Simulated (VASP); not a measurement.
# H3CF: structure and properties in VASP, part 7 of 7

Wanted: the relaxed cell of H3CF and its properties. The start is a cell from a database of measured crystal structures.

VASP 6.6.1; r2SCAN; plane waves and PAW (H, C, F).

So far, gap on the k-mesh (eV): step 2 (relaxing cell and atoms (r2SCAN)) 7.68; step 6 (total and projected DOS (r2SCAN)) 7.70; step 7 (field gradients at the nuclei (r2SCAN)) 7.68; step 8 (volume scan with r2SCAN) 7.85; step 9 (volume scan with r2SCAN (run 2)) 7.79.

### 12. Volume scan with r2SCAN (run 5)

Input file INCAR:

```
SYSTEM = H3CF
PREC = Accurate
ENCUT = 520
EDIFF = 1E-06
NELM = 100
ISMEAR = 0
SIGMA = 0.05
LREAL = .FALSE.
ALGO = Normal
METAGGA = R2SCAN
LASPH = .TRUE.
NBANDS = 48
LORBIT = 11
LWAVE = .FALSE.
LCHARG = .FALSE.
KPAR = 8
ISIF = 2
```

Input file POSCAR:

```
H3CF
1.0
    3.9189508381      0.0000000000      0.0017735393
    0.0000000000      7.4359824860      0.0000000000
   -2.6087151859      0.0000000000      6.2260270171
H C F
12 4 4
Direct
    0.1560159620      0.6734266924      0.3526594678
    0.8439840380      0.1734266924      0.1473405322
    0.8439840380      0.3265733076      0.6473405322
    0.1560159620      0.8265733076      0.8526594678
    0.8833037790      0.6010790024      0.0815406642
    0.1166962210      0.1010790024      0.4184593358
    0.1166962210      0.3989209976      0.9184593358
    0.8833037790      0.8989209976      0.5815406642
    0.7271121073      0.5534600383      0.2954204182
    0.2728878927      0.0534600383      0.2045795818
    0.2728878927      0.4465399617      0.7045795818
    0.7271121073      0.9465399617      0.7954204182
    0.8765492596      0.6482246014      0.2337639533
    0.1234507404      0.1482246014      0.2662360467
    0.1234507404      0.3517753986      0.7662360467
    0.8765492596      0.8517753986      0.7337639533
    0.6795929171      0.8151008828      0.1915790638
    0.3204070829      0.3151008828      0.3084209362
    0.3204070829      0.1848991172      0.8084209362
    0.6795929171      0.6848991172      0.6915790638
```

Input file KPOINTS:

```
Automatic mesh
0
Gamma
6 3 4
0 0 0
```

Potentials, in the order of the species: H, C and F (PBE family, release 64).

The run is started by

```bash
> mpirun -np 8 vasp_std
```

Output:

```text
[... set-up lines as in an earlier step ...]
 entering main loop
       N       E                     dE             d eps       ncg     rms          rms(c)
DAV:   1     0.245874524054E+03    0.24587E+03   -0.27705E+04  2688   0.106E+03
DAV:   2    -0.104210385746E+03   -0.35008E+03   -0.33863E+03  3408   0.248E+02
DAV:   3    -0.126422514083E+03   -0.22212E+02   -0.22071E+02  3368   0.627E+01
DAV:   4    -0.126644400361E+03   -0.22189E+00   -0.22172E+00  3152   0.715E+00
[...]
DAV:  13    -0.105483605446E+03   -0.44463E-04   -0.14519E-04  2856   0.558E-02    0.691E-03
DAV:  14    -0.105483610244E+03   -0.47974E-05   -0.11400E-05  3120   0.228E-02    0.774E-03
DAV:  15    -0.105483609500E+03    0.74365E-06   -0.29392E-06  2664   0.118E-02
   1 F= -.10548361E+03 E0= -.10548361E+03  d E =-.247057E-11
```

The job ended after 2.4 min (8 MPI ranks of AMD EPYC 7R43, shared host; peak memory 3.2 GiB).

From OUTCAR (step 12):

```text
  Total       -1.7011320     -2.0671972     -1.6279277      0.0000000      0.0000000     -0.0361211
  in kB      -15.0192096    -18.2511811    -14.3728922      0.0000000      0.0000000     -0.3189111
  external PRESSURE =     -15.8810943 kB  Pullay stress =       0.0000000 kB

 POSITION                                       TOTAL-FORCE (eV/Angst)
 -----------------------------------------------------------------------------------
     -0.30857      5.00759      2.19594        -0.177055     -0.018471     -0.158488
      2.92316      1.28960      0.91884         0.177055     -0.018471      0.158488
      1.61880      2.42839      4.03186         0.177055      0.018471      0.158488
     -1.61293      6.14638      5.30896        -0.177055      0.018471     -0.158488
      3.24891      4.46961      0.50924        -0.103674      0.100622      0.196736
     -0.63431      0.75162      2.60555         0.103674      0.100622     -0.196736
     -1.93867      2.96637      5.71856         0.103674     -0.100622     -0.196736
      1.94455      6.68436      3.62225        -0.103674     -0.100622      0.196736
      2.07885      4.11552      1.84059         0.150489      0.170310     -0.082301
      0.53574      0.39753      1.27420        -0.150489      0.170310      0.082301
     -0.76861      3.32046      4.38722        -0.150489     -0.170310      0.082301
      0.77449      7.03845      4.95360         0.150489     -0.170310     -0.082301
      2.82533      4.82019      1.45698        -0.000868      0.011159     -0.007312
     -0.21074      1.10220      1.65781         0.000868      0.011159      0.007312
[...]
-----------------------------------------------------------------------------------
    total drift:                               -0.000000      0.000000      0.000000

  FREE ENERGIE OF THE ION-ELECTRON SYSTEM (eV)
  ---------------------------------------------------
  free  energy   TOTEN  =      -105.4836094999 eV

  energy  without entropy=     -105.4836094999  energy(sigma->0) =     -105.48360950

[... 1 part as in an earlier step ...]

[... 2 further parts left out ...]
[key lines of the parts left out:]
E-fermi :  -3.9603
```

The pressure falls from -0.01 to -1.59 GPa.

The run ends at a pressure of -1.59 GPa, with forces up to 0.30 eV/Å.

### 13. Volume scan with r2SCAN (run 6)

INCAR is that of step 12.

POSCAR: that of step 12 with these lines changed.

```diff
@@ -2,5 +2,5 @@
 1.0
-    3.9189508381      0.0000000000      0.0017735393
-    0.0000000000      7.4359824860      0.0000000000
-   -2.6087151859      0.0000000000      6.2260270171
+    3.9443992838      0.0000000000      0.0017850561
+    0.0000000000      7.4842694395      0.0000000000
+   -2.6256553696      0.0000000000      6.2664568969
 H C F
```

KPOINTS is that of step 12.

The run is started by

```bash
> mpirun -np 8 vasp_std
```

Output:

```text
[... set-up lines as in an earlier step ...]
 entering main loop
       N       E                     dE             d eps       ncg     rms          rms(c)
DAV:   1     0.249050002175E+03    0.24905E+03   -0.27513E+04  2688   0.106E+03
DAV:   2    -0.103223301108E+03   -0.35227E+03   -0.33916E+03  3416   0.248E+02
DAV:   3    -0.126209780256E+03   -0.22986E+02   -0.22841E+02  3360   0.634E+01
DAV:   4    -0.126443011165E+03   -0.23323E+00   -0.23305E+00  3136   0.732E+00
[...]
DAV:  13    -0.105439792155E+03   -0.49102E-04   -0.15844E-04  2872   0.576E-02    0.693E-03
DAV:  14    -0.105439797482E+03   -0.53263E-05   -0.11257E-05  3168   0.222E-02    0.809E-03
DAV:  15    -0.105439796626E+03    0.85577E-06   -0.33593E-06  2688   0.125E-02
   1 F= -.10543980E+03 E0= -.10543980E+03  d E =-.640114E-11
```

Elapsed: 2.5 min, on 8 MPI ranks; peak memory 3.3 GiB; 20 min of CPU time.

From OUTCAR (step 13):

```text
  Total       -3.3136753     -4.0469073     -3.1532088      0.0000000      0.0000000     -0.1119653
  in kB      -28.6936533    -35.0428286    -27.3041476      0.0000000      0.0000000     -0.9695255
  external PRESSURE =     -30.3468765 kB  Pullay stress =       0.0000000 kB

 POSITION                                       TOTAL-FORCE (eV/Angst)
 -----------------------------------------------------------------------------------
     -0.31057      5.04011      2.21020        -0.346080     -0.038674     -0.312667
      2.94214      1.29797      0.92481         0.346080     -0.038674      0.312667
      1.62932      2.44416      4.05804         0.346080      0.038674      0.312667
     -1.62340      6.18630      5.34343        -0.346080      0.038674     -0.312667
      3.27001      4.49864      0.51255        -0.200418      0.192049      0.386191
     -0.63843      0.75650      2.62247         0.200418      0.192049     -0.386191
     -1.95126      2.98563      5.75569         0.200418     -0.192049     -0.386191
      1.95718      6.72777      3.64578        -0.200418     -0.192049      0.386191
      2.09235      4.14224      1.85254         0.292164      0.331771     -0.164871
      0.53922      0.40011      1.28248        -0.292164      0.331771      0.164871
     -0.77360      3.34203      4.41570        -0.292164     -0.331771      0.164871
      0.77952      7.08416      4.98577         0.292164     -0.331771     -0.164871
      2.84368      4.85149      1.46644        -0.005999      0.019822     -0.009922
     -0.21211      1.10935      1.66858         0.005999      0.019822      0.009922
[...]
-----------------------------------------------------------------------------------
    total drift:                               -0.000000      0.000000      0.000000

  FREE ENERGIE OF THE ION-ELECTRON SYSTEM (eV)
  ---------------------------------------------------
  free  energy   TOTEN  =      -105.4397966258 eV

  energy  without entropy=     -105.4397966258  energy(sigma->0) =     -105.43979663

[... 1 part as in an earlier step ...]

[... 2 further parts left out ...]
[key lines of the parts left out:]
E-fermi :  -4.0563
```

The pressure falls from -1.59 to -3.03 GPa.

The run ends at a pressure of -3.03 GPa, with forces up to 0.57 eV/Å.

### 14. Volume scan with r2SCAN (run 7)

A prediction first. A parabola through the 6 pressures of evenly scaled cells so far, P = -0.01 -82.7 t +145 t² GPa with t = ln(V/V₁) and V₁ the volume at scale 1, gives -4.34 GPa at t = +0.0583.

INCAR is that of step 13.

POSCAR: that of step 13 with these lines changed.

```diff
@@ -2,5 +2,5 @@
 1.0
-    3.9443992838      0.0000000000      0.0017850561
-    0.0000000000      7.4842694395      0.0000000000
-   -2.6256553696      0.0000000000      6.2664568969
+    3.9695235235      0.0000000000      0.0017964262
+    0.0000000000      7.5319412308      0.0000000000
+   -2.6423797400      0.0000000000      6.3063717112
 H C F
```

KPOINTS is that of step 13.

The run is started by

```bash
> mpirun -np 8 vasp_std
```

Output:

```text
[... set-up lines as in an earlier step ...]
 entering main loop
       N       E                     dE             d eps       ncg     rms          rms(c)
DAV:   1     0.248183128092E+03    0.24818E+03   -0.27386E+04  2688   0.105E+03
DAV:   2    -0.102730093436E+03   -0.35091E+03   -0.33866E+03  3416   0.246E+02
DAV:   3    -0.125978331351E+03   -0.23248E+02   -0.23098E+02  3376   0.639E+01
DAV:   4    -0.126219920156E+03   -0.24159E+00   -0.24137E+00  3136   0.743E+00
[...]
DAV:  13    -0.105364840760E+03   -0.54711E-04   -0.17223E-04  2824   0.598E-02    0.698E-03
DAV:  14    -0.105364846617E+03   -0.58574E-05   -0.11137E-05  3176   0.216E-02    0.843E-03
DAV:  15    -0.105364845659E+03    0.95883E-06   -0.37583E-06  2848   0.132E-02
   1 F= -.10536485E+03 E0= -.10536485E+03  d E =-.834395E-21
```

Run time: 2.5 min. Hardware: 8 MPI ranks; peak memory 3.4 GiB; 20 min of CPU time.

Parts of OUTCAR (step 14):

```text
  Total       -4.8525904     -5.9282305     -4.6124129      0.0000000      0.0000000     -0.1816288
  in kB      -41.2265515    -50.3649554    -39.1860554      0.0000000      0.0000000     -1.5430783
  external PRESSURE =     -43.5925208 kB  Pullay stress =       0.0000000 kB

 POSITION                                       TOTAL-FORCE (eV/Angst)
 -----------------------------------------------------------------------------------
     -0.31255      5.07221      2.22428        -0.506662     -0.057896     -0.459093
      2.96088      1.30624      0.93070         0.506662     -0.057896      0.459093
      1.63969      2.45973      4.08389         0.506662      0.057896      0.459093
     -1.63374      6.22570      5.37747        -0.506662      0.057896     -0.459093
      3.29083      4.52729      0.51581        -0.292259      0.278792      0.566045
     -0.64250      0.76132      2.63917         0.292259      0.278792     -0.566045
     -1.96369      3.00465      5.79236         0.292259     -0.278792     -0.566045
      1.96964      6.77062      3.66900        -0.292259     -0.278792      0.566045
      2.10568      4.16863      1.86434         0.426778      0.485099     -0.243266
      0.54266      0.40266      1.29065        -0.426778      0.485099      0.243266
     -0.77853      3.36331      4.44383        -0.426778     -0.485099      0.243266
      0.78449      7.12928      5.01752         0.426778     -0.485099     -0.243266
      2.86179      4.88239      1.47578        -0.008823      0.024496     -0.011708
     -0.21346      1.11642      1.67921         0.008823      0.024496      0.011708
[...]
-----------------------------------------------------------------------------------
    total drift:                               -0.000000      0.000000      0.000000

  FREE ENERGIE OF THE ION-ELECTRON SYSTEM (eV)
  ---------------------------------------------------
  free  energy   TOTEN  =      -105.3648456586 eV

  energy  without entropy=     -105.3648456586  energy(sigma->0) =     -105.36484566

[... 1 part as in an earlier step ...]

[... 2 further parts left out ...]
[key lines of the parts left out:]
E-fermi :  -4.0377
```

The pressure falls from -3.03 to -4.36 GPa. The parabola predicted -4.34 GPa, +0.02 GPa off.

### 15. Side by side

Times are for 8 MPI ranks of AMD EPYC 7R43, shared host. Results by setting:

```tsv
no.	volume scale	energy above the lowest point (meV/atom)	pressure (GPa)	gap on the k-mesh (eV)	time	memory (GiB)
1	0.94	10.21	5.662	7.845	2.3 min	3.0
2	0.96	4.67	3.601	7.788	2.4 min	3.1
3	0.98	1.32	1.715	7.732	2.4 min	3.2
4	1	0	-0.009620	7.677	2.4 min	3.2
5	1.02	0.5	-1.588	7.623	2.4 min	3.2
6	1.04	2.69	-3.035	7.570	2.5 min	3.3
7	1.06	6.44	-4.359	7.517	2.5 min	3.4
```

### 16. Fit for r2SCAN

This step: Birch-Murnaghan fit, r2SCAN; plane waves and PAW (VASP 6.6.1).

No new run; the numbers come from the runs before.

Numbers from this step:

* pressure derivative of the bulk modulus: 3.381
* r.m.s. error of the fit: 3.20e-6 eV/atom
* minimum inside the sampled range: yes
* bulk modulus: 81.67 GPa
* equilibrium volume of the fit: 8.933 Å³/atom

Energy above the fitted minimum against volume:

```tsv
volume (Å³/atom)	energy above the fitted minimum (eV/atom)
8.362	0.0103
8.540	0.00472
8.718	0.00137
8.896	4.6e-5
9.073	5.5e-4
9.251	0.00274
9.429	0.00649
```

The fitted volume lies +0.42 % from the relaxed one. At a finite cutoff and mesh the minimum of the energy and the zero of the stress don't quite coincide, and the relaxation stops at a threshold. The atoms bear forces along the scan, since they were held; freeing them would lower the modulus.

### 17. Summary of results

```json
{
  "relaxed volume": "8.896 Å³/atom",
  "relaxed conventional cell a, b, c": "3.893, 7.387, 6.706 Å; angles 90.0, 112.7, 90.0°",
  "space group after relaxing, within 0.02 Å": "P2_1/c (No. 14)",
  "band gap": "7.68 eV, indirect (least direct gap of that run 7.76 eV)",
  "gap among the points of the DOS mesh alone, an upper bound": "7.70 eV",
  "largest field gradient Vzz": "286.47 V/Å² on F17",
  "bulk modulus from the fit": "81.7 GPa",
  "volume from the fit": "8.93 Å³/atom"
}
```

What this shows: With r2SCAN, H3CF relaxes to 8.896 Å³/atom in space group P2_1/c (held by the symmetry of the run), has an indirect gap of 7.68 eV and has a bulk modulus of 81.7 GPa at fixed shape and positions, an upper bound. Against the listed cell the volume lies -4.9 % (a -1.7 %, b -1.5 %, c -1.8 %). Bands along the symmetry lines (r2SCAN): On this path the gap is indirect, 7.85 eV, with the valence top at Γ and the conduction bottom at Z. The least direct gap is 7.87 eV. Semilocal functionals usually underestimate gaps. The bonds form molecules, and without a dispersion term the spacing between them, and what depends on it, is unreliable. No search among competing phases was made, and a listed structure need not be the one stable at ambient conditions. All values are for a static lattice at zero temperature.

[Lines on the potential files, build, host, timing and source positions are cut from VASP's logs without a mark.]

[Logs are printed without paths, hosts, clocks, repeated set-up lines and the standing remarks that a program may print on its own settings, such as how far it seeks lower states.]

[Hosts, paths, dates, database ids (printed as entryN), source tags and the programs' standing remarks are cut or masked in the printed files.]

[A measured line is paired with the nearest computed mode of its activity, which favours agreement.]

[In band tables of VASP the shares of atoms and orbitals are scaled to a sum of 1 inside the atoms' spheres.]
